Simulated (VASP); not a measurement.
Input of a VASP 6.6.1 run:

Contents of INCAR:

```
SYSTEM = BRh
PREC = Accurate ; ENCUT = 520
EDIFF = 1E-6 ; ISMEAR = 0
SIGMA = 0.1 ; LREAL = .False.
LASPH = .True. ; NELM = 100
ALGO = Fast ; ISIF = 2
LWAVE = .False. ; LCHARG = .False.
LMAXMIX = 4 ; GGA = B5
ALDAX = 1.0 ; AGGAX = 1.0
AGGAC = 1.0 ; ALDAC = 0.0
IVDW = 12 ; VDW_S6 = 1.0
VDW_S8 = 2.6996 ; VDW_A1 = 0.4298
VDW_A2 = 4.2359 ; NBANDS = 26
```

BRh.cif

```cif
data_BRh
_cell_length_a 3.37707028
_cell_length_b 3.37707028
_cell_length_c 4.09568486
_cell_angle_alpha 90.00000000
_cell_angle_beta 90.00000000
_cell_angle_gamma 120.00000000
_space_group_name_H-M_alt 'P6_3/mmc'
_space_group_name_Hall '-P 6c 2c'
_space_group_IT_number 194
loop_
_space_group_symop_operation_xyz
'x,y,z'
'-x,-y,-z'
'x-y,x,z+1/2'
'-x+y,-x,-z+1/2'
'-y,x-y,z'
'y,-x+y,-z'
'-x,-y,z+1/2'
'x,y,-z+1/2'
'-x+y,-x,z'
'x-y,x,-z'
'y,-x+y,z+1/2'
'-y,x-y,-z+1/2'
'-y,-x,-z+1/2'
'y,x,z+1/2'
'-x,-x+y,-z'
'x,x-y,z'
'-x+y,y,-z+1/2'
'x-y,-y,z+1/2'
'y,x,-z'
'-y,-x,z'
'x,x-y,-z+1/2'
'-x,-x+y,z+1/2'
'x-y,-y,-z'
'-x+y,y,z'
loop_
_atom_site_label
_atom_site_type_symbol
_atom_site_symmetry_multiplicity
_atom_site_Wyckoff_symbol
_atom_site_fract_x
_atom_site_fract_y
_atom_site_fract_z
_atom_site_occupancy
Rh1 Rh 2 c 0.3333333333 0.6666666667 0.2500000000 1
B1 B 2 a 0.0000000000 0.0000000000 0.5000000000 1
```

The input KPOINTS:

```
Automatic mesh
0
Gamma
  9 9 7
  0 0 0
```

The input POSCAR:

```
Rh B 
 1.0000000000000000
     3.3770702799999999    0.0000000000000000    0.0000000000000000
    -1.6885351399999993    2.9246286528454273    0.0000000000000000
     0.0000000000000000    0.0000000000000000    4.0956848600000004
 Rh  B  
   2   2
Cartesian
 -0.0000000001688530  1.9497524353277724  1.0239212150000001
  1.6885351401688533  0.9748762175176549  3.0717636450000003
  0.0000000000000000  0.0000000000000000  2.0478424300000002
  0.0000000000000000  0.0000000000000000  0.0000000000000000
```

The input KPOINTS_OPT:

```
path GMKGALHA,LM,KH
10
line-mode
reciprocal
 0.0000000000  0.0000000000  0.0000000000  G
 0.5000000000  0.0000000000  0.0000000000  M

 0.5000000000  0.0000000000  0.0000000000  M
 0.3333333333  0.3333333333  0.0000000000  K

 0.3333333333  0.3333333333  0.0000000000  K
 0.0000000000  0.0000000000  0.0000000000  G

 0.0000000000  0.0000000000  0.0000000000  G
 0.0000000000  0.0000000000  0.5000000000  A

 0.0000000000  0.0000000000  0.5000000000  A
 0.5000000000  0.0000000000  0.5000000000  L

 0.5000000000  0.0000000000  0.5000000000  L
 0.3333333333  0.3333333333  0.5000000000  H

 0.3333333333  0.3333333333  0.5000000000  H
 0.0000000000  0.0000000000  0.5000000000  A

 0.5000000000  0.0000000000  0.5000000000  L
 0.5000000000  0.0000000000  0.0000000000  M

 0.3333333333  0.3333333333  0.0000000000  K
 0.3333333333  0.3333333333  0.5000000000  H
```

Potentials or basis: VASP PAW PBE potentials, release 64 (Rh_pv, B).

Command:

```console
$ ase convert -i cif -o vasp BRh.cif POSCAR
$ cat potpaw_PBE.64/Rh_pv/POTCAR potpaw_PBE.64/B/POTCAR > POTCAR
$ mpirun -np 1 vasp_std > vasp.out
```

**Question.** Predict the dispersion energy per atom.

**Answer.** -0.979 eV.

**Question.** Predict the band gap along the path.

**Answer.** None (metal or under the smearing width).

Levels at the corners of the path, in eV from the Fermi level:
```csv
point,band 16,band 17,band 18,band 19,band 20,band 21
Γ,-2.93,-2.93,-2.34,-0.10,5.53,5.53
M,-2.04,-1.32,-0.83,-0.39,1.12,3.18
M,-2.04,-1.32,-0.83,-0.39,1.12,3.18
K,-1.62,-1.62,-0.88,-0.75,0.90,4.40
K,-1.62,-1.62,-0.88,-0.75,0.90,4.40
Γ,-2.93,-2.93,-2.34,-0.10,5.53,5.53
Γ,-2.93,-2.93,-2.34,-0.10,5.53,5.53
A,-1.79,-1.79,-1.79,4.52,4.52,4.52
A,-1.79,-1.79,-1.79,4.52,4.52,4.52
L,-2.69,-1.93,-1.93,0.77,0.77,4.07
L,-2.69,-1.93,-1.93,0.77,0.77,4.07
H,-2.40,-1.93,-1.93,0.90,0.90,2.28
H,-2.40,-1.93,-1.93,0.90,0.90,2.28
A,-1.79,-1.79,-1.79,4.52,4.52,4.52
L,-2.69,-1.93,-1.93,0.77,0.77,4.07
M,-2.04,-1.32,-0.83,-0.39,1.12,3.18
K,-1.62,-1.62,-0.88,-0.75,0.90,4.40
H,-2.40,-1.93,-1.93,0.90,0.90,2.28
```

Time and hardware: the BLYP+D3(BJ) band structure behind this (4 atoms in its input) took 1.9 min on one MPI rank of Intel Xeon Platinum 8259CL (Skylake/Cascade Lake). The host was shared with other jobs.
